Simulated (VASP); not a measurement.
# Nb4GaSe8 with PBEsol: from relaxation to properties

What structure and properties does PBEsol give Nb4GaSe8, and how near are they to the measured ones? The steps: full relaxation (PBEsol), second relaxation, single point with fields (PBEsol), bands along the symmetry lines (PBEsol), total and projected DOS (PBEsol), optical spectrum (PBEsol) and bands along the symmetry lines (TB-mBJ). The start is a cell from a database of measured crystal structures.

Method: PBEsol; plane waves and PAW (Nb_sv, Ga_d, Se), in the first sound run; inputs show where later runs differ, in VASP 6.6.1.

Experimental background.

For GaNb4Se8, lacunar spinel, high-temperature cubic (crystal grown by chemical vapor transport, 70 K), “Cluster rearrangement by chiral charge order in lacunar spinel GaNb4Se8” (2024, arxiv:2401.03803) gives, by single-crystal synchrotron XRD: lattice constant a (cubic a, high-temperature phase) 10.4143 ± 0.0011 Å.

## 1. The structure

Before any relaxation, the start is as follows. It takes space group F-43m (No. 216, cubic). The conventional cell has a = 10.420 Å, b = 10.420 Å, c = 10.420 Å, α = 90.00°, β = 90.00°, γ = 90.00°. Nearest to Nb lie 6 Se at 2.53 to 2.77 Å. Nearest to Ga lie 4 Se at 2.43 Å. Se has 3 Nb at 2.53 Å nearest. Nearest to Se lie 1 Ga at 2.43 Å and 3 Nb at 2.77 Å. Farther neighbours and most contacts between anions are not listed.

## 2. Full relaxation (PBEsol)

The start need not lie at this functional's minimum. ISIF = 3 frees volume, shape and positions, and EDIFFG sets the threshold on forces and stress at which the search stops. PBEsol restores the gradient expansion of exchange and is tuned for the cells of solids.

INCAR

```
SYSTEM = Nb4GaSe8
PREC = Accurate
ENCUT = 400
EDIFF = 1E-06
NELM = 100
ISMEAR = 0
SIGMA = 0.05
LREAL = .FALSE.
ALGO = Normal
GGA = PS
NBANDS = 70
LASPH = .TRUE.
LORBIT = 11
LWAVE = .FALSE.
LCHARG = .FALSE.
KPAR = 8
IBRION = 2
NSW = 60
ISIF = 3
EDIFFG = -0.01
```

POSCAR

```
Nb4GaSe8
1.0
    0.0000000000      5.2100000000      5.2100000000
    5.2100000000      0.0000000000      5.2100000000
    5.2100000000      5.2100000000      0.0000000000
Nb Ga Se
4 1 8
Direct
    0.3969000000      0.3969000000      0.3969000000
    0.8093000000      0.3969000000      0.3969000000
    0.3969000000      0.3969000000      0.8093000000
    0.3969000000      0.8093000000      0.3969000000
    0.0000000000      0.0000000000      0.0000000000
    0.6357000000      0.6357000000      0.6357000000
    0.0929000000      0.6357000000      0.6357000000
    0.6357000000      0.6357000000      0.0929000000
    0.6357000000      0.0929000000      0.6357000000
    0.1344000000      0.1344000000      0.1344000000
    0.5968000000      0.1344000000      0.1344000000
    0.1344000000      0.1344000000      0.5968000000
    0.1344000000      0.5968000000      0.1344000000
```

KPOINTS

```
Automatic mesh
0
Gamma
4 4 4
0 0 0
```

The projector-augmented-wave data sets are Nb_sv, Ga_d and Se (PBE family, release 64).

Started as:

```sh
$ mpirun -np 8 vasp_std
```

What it wrote:

```text
[banner, memory and clock lines left out]
running    8 mpi-ranks, on    1 nodes
 distrk:  each k-point on    1 cores,    8 groups
 distr:  one band on    1 cores,    1 groups

 POSCAR found type information on POSCAR NbGaSe
 POSCAR found :  3 types and      13 ions
|                                                                             |
|           W    W    AA    RRRRR   N    N  II  N    N   GGGG   !!!           |
|           W    W   A  A   R    R  NN   N  II  NN   N  G    G  !!!           |
|           W    W  A    A  R    R  N N  N  II  N N  N  G       !!!           |
|           W WW W  AAAAAA  RRRRR   N  N N  II  N  N N  G  GGG   !            |
|           WW  WW  A    A  R   R   N   NN  II  N   NN  G    G                |
|           W    W  A    A  R    R  N    N  II  N    N   GGGG   !!!           |
|                                                                             |
|     For optimal performance we recommend to set                             |
|       NCORE = 2 up to number-of-cores-per-socket                            |
|     NCORE specifies how many cores store one orbital (NPAR=cpu/NCORE).      |
|     This setting can greatly improve the performance of VASP for DFT.       |
|     The default, NCORE=1 might be grossly inefficient on modern             |
|     multi-core architectures or massively parallel machines. Do your        |
|     Unfortunately you need to use the default for GW and RPA                |
|     calculations (for HF NCORE is supported but not extensively tested      |
|     yet).                                                                   |
|                                                                             |

|                                                                             |
|               ----> ADVICE to this user running VASP <----                  |
|                                                                             |
|     You enforced a specific xc type in the INCAR file but a different       |
|     [... a line on the potential file left out ...]
|     I HOPE YOU KNOW WHAT YOU ARE DOING!                                     |
|                                                                             |

 LDA part: xc-table for (Slater+PW92), standard interpolation
 POSCAR, INCAR and KPOINTS ok, starting setup
 FFT: planning ... GRIDC
 FFT: planning ... GRID_SOFT
 FFT: planning ... GRID
 WAVECAR not read
 entering main loop
       N       E                     dE             d eps       ncg     rms          rms(c)
DAV:   1     0.112793205401E+04    0.11279E+04   -0.46111E+04  1176   0.140E+03
DAV:   2     0.819488049921E+02   -0.10460E+04   -0.10037E+04  1240   0.472E+02
DAV:   3    -0.776919478187E+02   -0.15964E+03   -0.15124E+03  1616   0.155E+02
DAV:   4    -0.923288479864E+02   -0.14637E+02   -0.14411E+02  1784   0.463E+01
DAV:   5    -0.934483110959E+02   -0.11195E+01   -0.11130E+01  1944   0.105E+01    0.174E+01
DAV:   6    -0.893000587406E+02    0.41483E+01   -0.16558E+01  1680   0.241E+01    0.667E+00
DAV:   7    -0.889280947495E+02    0.37196E+00   -0.23038E+00  1536   0.603E+00    0.393E+00
DAV:   8    -0.889009779013E+02    0.27117E-01   -0.62185E-01  1712   0.277E+00    0.163E+00
DAV:   9    -0.889017850540E+02   -0.80715E-03   -0.94502E-02  1800   0.140E+00    0.631E-01
DAV:  10    -0.888998153481E+02    0.19697E-02   -0.24879E-02  1504   0.728E-01    0.173E-01
DAV:  11    -0.888998951291E+02   -0.79781E-04   -0.37414E-03  1704   0.240E-01    0.101E-01
DAV:  12    -0.888999936661E+02   -0.98537E-04   -0.66790E-04  1768   0.921E-02    0.225E-02
DAV:  13    -0.888999984744E+02   -0.48083E-05   -0.42012E-05  1600   0.297E-02    0.141E-02
   1 F= -.88900003E+02 E0= -.88894801E+02  d E =-.889000E+02
 curvature:   0.00 expect dE= 0.000E+00 dE for cont linesearch  0.000E+00
 trial: gam= 0.00000 g(F)=  0.168E-01 g(S)=  0.109E+00 ort = 0.000E+00 (trialstep = 0.100E+01)
 search vector abs. value=  0.126E+00
 bond charge predicted
       N       E                     dE             d eps       ncg     rms          rms(c)
DAV:   1    -0.897478760493E+02   -0.84787E+00   -0.27924E+01  1438   0.351E+01    0.682E+00
DAV:   2    -0.890637893631E+02    0.68409E+00   -0.27931E+00  1600   0.143E+01    0.276E+00
DAV:   3    -0.888756858821E+02    0.18810E+00   -0.42900E-01  1544   0.345E+00    0.102E+00
DAV:   4    -0.888690545247E+02    0.66314E-02   -0.18824E-01  1914   0.151E+00    0.804E-01
DAV:   5    -0.888735297774E+02   -0.44753E-02   -0.11139E-02  1728   0.426E-01    0.460E-01
DAV:   6    -0.888772973858E+02   -0.37676E-02   -0.14032E-02  2018   0.424E-01    0.145E-01
DAV:   7    -0.888775336114E+02   -0.23623E-03   -0.14572E-03  1656   0.157E-01    0.375E-02
DAV:   8    -0.888775493848E+02   -0.15773E-04   -0.16852E-04  1992   0.463E-02    0.241E-02
DAV:   9    -0.888775503371E+02   -0.95235E-06   -0.16320E-05  1512   0.233E-02    0.760E-03
DAV:  10    -0.888775489794E+02    0.13577E-05   -0.17661E-06  1032   0.737E-03    0.220E-03
DAV:  11    -0.888775491817E+02   -0.20228E-06   -0.45006E-07   832   0.375E-03
   2 F= -.88877549E+02 E0= -.88872392E+02  d E =0.224539E-01
[...]
3 F= -.88927458E+02 E0= -.88922274E+02  d E =-.274545E-01
[...]
4 F= -.88933007E+02 E0= -.88927828E+02  d E =-.554937E-02
[...]
5 F= -.88933645E+02 E0= -.88928468E+02  d E =-.618750E-02
[...]
6 F= -.88934187E+02 E0= -.88929013E+02  d E =-.541795E-03
 trial-energy change:   -0.000542  1 .order   -0.000538   -0.000918   -0.000159
 step:   1.1738(harm=  1.1738)  dis= 0.00189  next Energy=   -88.934200 (dE=-0.555E-03)
 bond charge predicted
       N       E                     dE             d eps       ncg     rms          rms(c)
DAV:   1    -0.889341648749E+02    0.22041E-04   -0.53789E-03  1128   0.376E-01    0.142E-02
DAV:   2    -0.889342043508E+02   -0.39476E-04   -0.43864E-04  1392   0.948E-02    0.930E-03
DAV:   3    -0.889342054740E+02   -0.11232E-05   -0.16014E-05  1692   0.177E-02    0.618E-03
DAV:   4    -0.889342050542E+02    0.41981E-06   -0.12932E-06   888   0.598E-03
   7 F= -.88934205E+02 E0= -.88929032E+02  d E =-.560049E-03
 curvature:  -0.65 expect dE=-0.429E-05 dE for cont linesearch -0.209E-06
 trial: gam=-0.01659 g(F)=  0.639E-05 g(S)=  0.169E-06 ort = 0.183E-04 (trialstep = 0.101E+01)
 search vector abs. value=  0.624E-05
 reached required accuracy - stopping structural energy minimisation
```

The job ended after 82 s (8 MPI ranks of Intel Xeon 6975P-C (Granite Rapids), shared host; peak memory 3.5 GiB; 11 min of CPU time).

Lines that name or quote the potential files are left out of all logs, and their timing lines are given in words.

OUTCAR, selected parts (step 2):

```text
ion  position               nearest neighbor table
   1  0.397  0.397  0.397-   7 2.53   8 2.53   9 2.53  11 2.77  12 2.77  13 2.77   2 3.04   3 3.04
                             4 3.04
   2  0.809  0.397  0.397-   6 2.53   8 2.53   9 2.53  12 2.77  13 2.77  10 2.77   1 3.04   3 3.04
                             4 3.04
   3  0.397  0.397  0.809-   6 2.53   7 2.53   9 2.53  11 2.77  13 2.77  10 2.77   1 3.04   2 3.04
                             4 3.04
   4  0.397  0.809  0.397-   6 2.53   7 2.53   8 2.53  11 2.77  12 2.77  10 2.77   1 3.04   2 3.04
                             3 3.04
   5  0.000  0.000  0.000-  12 2.43  11 2.43  10 2.43  13 2.43
   6  0.636  0.636  0.636-   2 2.53   3 2.53   4 2.53
   7  0.093  0.636  0.636-   1 2.53   3 2.53   4 2.53
   8  0.636  0.636  0.093-   1 2.53   2 2.53   4 2.53
   9  0.636  0.093  0.636-   1 2.53   2 2.53   3 2.53
  10  0.134  0.134  0.134-   5 2.43   3 2.77   4 2.77   2 2.77
  11  0.597  0.134  0.134-   5 2.43   4 2.77   3 2.77   1 2.77
  12  0.134  0.134  0.597-   5 2.43   4 2.77   2 2.77   1 2.77
  13  0.134  0.597  0.134-   5 2.43   3 2.77   2 2.77   1 2.77

  LATTYP: Found a face centered cubic cell.
 ALAT       =    10.4200000000

 Subroutine GETGRP returns: Found 24 space group operations
 (whereof 24 operations were pure point group operations)

The static configuration has the point symmetry T_d .

 Found      8 irreducible k-points:

   k-points           NKPTS =      8   k-points in BZ     NKDIM =      8   number of bands    NBANDS=     70

   dimension x,y,z NGX =    48 NGY =   48 NGZ =   48
   dimension x,y,z NGXF=    96 NGYF=   96 NGZF=   96

   ENCUT  =  400.0 eV  29.40 Ry    5.42 a.u.  12.02 12.02 12.02*2*pi/ulx,y,z

   NELECT =     113.0000    total number of electrons

 k-points in reciprocal lattice and weights: Automatic mesh
   0.00000000  0.00000000  0.00000000       0.016
   0.25000000  0.00000000  0.00000000       0.125
   0.50000000  0.00000000  0.00000000       0.062
   0.25000000  0.25000000  0.00000000       0.094
   0.50000000  0.25000000  0.00000000       0.375
  -0.25000000  0.25000000  0.00000000       0.188
   0.50000000  0.50000000  0.00000000       0.047
  -0.25000000  0.50000000  0.25000000       0.094

 average (electrostatic) potential at core
       1 -82.6676       2 -82.6676       3 -82.6676       4 -82.6676       5 -64.5653
       6 -52.0955       7 -52.0955       8 -52.0955       9 -52.0955      10 -52.2014
      11 -52.2014      12 -52.2014      13 -52.2014

 E-fermi :   6.1619

 k-point     1 :       0.0000    0.0000    0.0000
  band No.  band energies     occupation
    ...
     52       5.0582      2.00000
     53       5.0582      2.00000
     54       5.1874      2.00000
     55       5.1874      2.00000
     56       5.1874      2.00000
     57       6.2608      0.00515
     58       6.2608      0.00515
     59       6.2608      0.00515
     60       6.8708      0.00000
     61       8.3917      0.00000
    ...

 k-point     2 :       0.2500    0.0000    0.0000
  band No.  band energies     occupation
    ...
     52       4.5466      2.00000
     53       4.9238      2.00000
     54       4.9238      2.00000
     55       5.3912      2.00000
     56       5.3912      2.00000
     57       6.3492      0.00000
     58       6.3492      0.00000
     59       6.3543      0.00000
     60       7.0723      0.00000
     61       8.1326      0.00000
    ...

 k-point     3 :       0.5000    0.0000    0.0000
  band No.  band energies     occupation
    ...
     52       4.6094      2.00000
     53       4.6094      2.00000
     54       4.6529      2.00000
     55       5.4998      2.00000
     56       5.4998      2.00000
     57       6.3155      0.00001
     58       6.3705      0.00000
     59       6.3705      0.00000
     60       7.0975      0.00000
     61       8.0978      0.00000
    ...

  Total        0.0038946      0.0038946      0.0038946     -0.0000000      0.0000000     -0.0000000
  in kB        0.0224688      0.0224688      0.0224688     -0.0000000      0.0000000     -0.0000000
  external PRESSURE =       0.0224688 kB  Pullay stress =       0.0000000 kB

  energy-cutoff  :      400.00
  volume of cell :      277.71
      direct lattice vectors                 reciprocal lattice vectors
     0.000000000  5.178300418  5.178300418    -0.096556777  0.096556777  0.096556777
     5.178300418 -0.000000000  5.178300418     0.096556777 -0.096556777  0.096556777
     5.178300418  5.178300418 -0.000000000     0.096556777  0.096556777 -0.096556777

 POSITION                                       TOTAL-FORCE (eV/Angst)
 -----------------------------------------------------------------------------------
      4.11112      4.11112      4.11112         0.000288      0.000288      0.000288
      4.11112      6.24548      6.24548         0.000288     -0.000288     -0.000288
      6.24548      6.24548      4.11112        -0.000288     -0.000288      0.000288
      6.24548      4.11112      6.24548        -0.000288      0.000288     -0.000288
      0.00000      0.00000      0.00000        -0.000000      0.000000      0.000000
      6.58794      6.58794      6.58794         0.002374      0.002374      0.002374
      6.58794      3.76866      3.76866         0.002374     -0.002374     -0.002374
      3.76866      3.76866      6.58794        -0.002374     -0.002374      0.002374
      3.76866      6.58794      3.76866        -0.002374      0.002374     -0.002374
      1.40139      1.40139      1.40139        -0.002306     -0.002306     -0.002306
      1.40139      3.77691      3.77691        -0.002306      0.002306      0.002306
      3.77691      3.77691      1.40139         0.002306      0.002306     -0.002306
      3.77691      1.40139      3.77691         0.002306     -0.002306      0.002306
 -----------------------------------------------------------------------------------
    total drift:                                0.000001      0.000001      0.000000

  FREE ENERGIE OF THE ION-ELECTRON SYSTEM (eV)
  ---------------------------------------------------
  free  energy   TOTEN  =       -88.9342050542 eV

  energy  without entropy=      -88.9238583851  energy(sigma->0) =      -88.92903172

 reached required accuracy - stopping structural energy minimisation

 total charge
# of ion       s       p       d       tot
------------------------------------------
    1        2.161   6.021   2.445  10.627
    2        2.161   6.021   2.445  10.627
    3        2.161   6.021   2.445  10.627
    4        2.161   6.021   2.445  10.627
    5        0.877   0.723  10.018  11.618
    6        1.473   2.369   0.064   3.906
    7        1.473   2.369   0.064   3.906
    8        1.473   2.369   0.064   3.906
    9        1.473   2.369   0.064   3.906
   10        1.445   2.394   0.038   3.877
   11        1.445   2.394   0.038   3.877
   12        1.445   2.394   0.038   3.877
   13        1.445   2.394   0.038   3.877
--------------------------------------------------
tot         21.191  43.862  20.209  85.262

[... 3 further parts left out ...]
```

CONTCAR:

```
Nb4GaSe8
   1.00000000000000
     0.0000000000000000    5.1783004184566090    5.1783004184566090
     5.1783004184566090   -0.0000000000000000    5.1783004184566090
     5.1783004184566090    5.1783004184566090   -0.0000000000000000
  Nb              Ga              Se
     4     1     8
Direct
     0.3969568756152782    0.3969568756152782    0.3969568756152782
     0.8091293731541725    0.3969568756152782    0.3969568756152782
     0.3969568756152782    0.3969568756152782    0.8091293731541725
     0.3969568756152782    0.8091293731541725    0.3969568756152782
     0.0000000000000000    0.0000000000000000    0.0000000000000000
     0.6361104526521267    0.6361104526521267    0.6361104526521267
     0.0916686420436199    0.6361104526521267    0.6361104526521267
     0.6361104526521267    0.6361104526521267    0.0916686420436199
     0.6361104526521267    0.0916686420436199    0.6361104526521267
     0.1353141680476022    0.1353141680476022    0.1353141680476022
     0.5940574958571934    0.1353141680476022    0.1353141680476022
     0.1353141680476022    0.1353141680476022    0.5940574958571934
     0.1353141680476022    0.5940574958571934    0.1353141680476022
```

This run has no spin polarisation. Its electron count is odd, so without a moment it is a metal by construction. The k-mesh is coarse for a metal. The PAW data sets were made with PBE, which is usual practice but a small mismatch for other functionals. The run keeps the 24 symmetry operations of its start, so it cannot find a distortion of lower symmetry.

The steps of the relaxation:

```csv
step,energy less that of the first step (eV),largest force (eV/Å),pressure (GPa),volume (Å³)
1,0.0000,0.2269,-1.78,282.84
2,0.0225,0.5832,2.58,273.09
3,-0.0275,0.1499,0.00,278.62
4,-0.0330,0.0639,0.00,278.02
5,-0.0336,0.0649,0.01,277.74
6,-0.0342,0.0103,0.01,277.72
7,-0.0342,0.0041,0.00,277.71
```

```csv
"conventional cell, symmetrised",before,after,change
a (Å),10.420,10.357,-0.6 %
b (Å),10.420,10.357,-0.6 %
c (Å),10.420,10.357,-0.6 %
volume (Å³/atom),21.76,21.36,-1.8 %
```

The atoms that moved most (Å, as changes of fractional coordinates times the final cell):

```csv
atom,dx,dy,dz,length
Se10,0.009,0.009,0.009,0.016
Se13,-0.009,0.009,-0.009,0.016
Se11,0.009,-0.009,-0.009,0.016
Se12,-0.009,-0.009,0.009,0.016
Se7,0.004,-0.004,-0.004,0.007
Se8,-0.004,-0.004,0.004,0.007
Se9,-0.004,0.004,-0.004,0.007
Se6,0.004,0.004,0.004,0.007
```

The relaxed structure:

```xyz
13
Lattice="0.0000 5.1783 5.1783 5.1783 0.0000 5.1783 5.1783 5.1783 0.0000" Properties=species:S:1:pos:R:3 pbc="T T T"
Nb    4.1111    4.1111    4.1111
Nb    4.1111    6.2455    6.2455
Nb    6.2455    6.2455    4.1111
Nb    6.2455    4.1111    6.2455
Ga    0.0000    0.0000    0.0000
Se    6.5879    6.5879    6.5879
Se    6.5879    3.7687    3.7687
Se    3.7687    3.7687    6.5879
Se    3.7687    6.5879    3.7687
Se    1.4014    1.4014    1.4014
Se    1.4014    3.7769    3.7769
Se    3.7769    3.7769    1.4014
Se    3.7769    1.4014    3.7769
```

Numbers from this step:

| Item | Value |
| --- | --- |
| electrons | 113 |
| bands | 70 |
| irreducible k-points | 8 |
| symmetry operations | 24 |
| free energy (TOTEN) | -88.9342 eV |
| energy at zero smearing | -88.9290 eV |
| Fermi energy | 6.162 eV |
| pressure | 0.002247 GPa |
| metallic | yes |
| SCF cycles over all ionic steps | 64 |

It ends with a largest force of 0.004 eV/Å and a pressure of 0.00 GPa. The volume lies -1.8 % from that of the database's start, which holds the thermal and zero-point expansion of its experiment.

[end of part 1 of 4]

[Lines on the potential files, build, host, timing and source positions are cut from VASP's logs without a mark.]

[Logs are printed without paths, hosts, clocks, repeated set-up lines and the standing remarks that a program may print on its own settings, such as how far it seeks lower states.]

[Hosts, paths, dates, database ids (printed as entryN), source tags and the programs' standing remarks are cut or masked in the printed files.]

[A measured line is paired with the nearest computed mode of its activity, which favours agreement.]

[In band tables of VASP the shares of atoms and orbitals are scaled to a sum of 1 inside the atoms' spheres.]
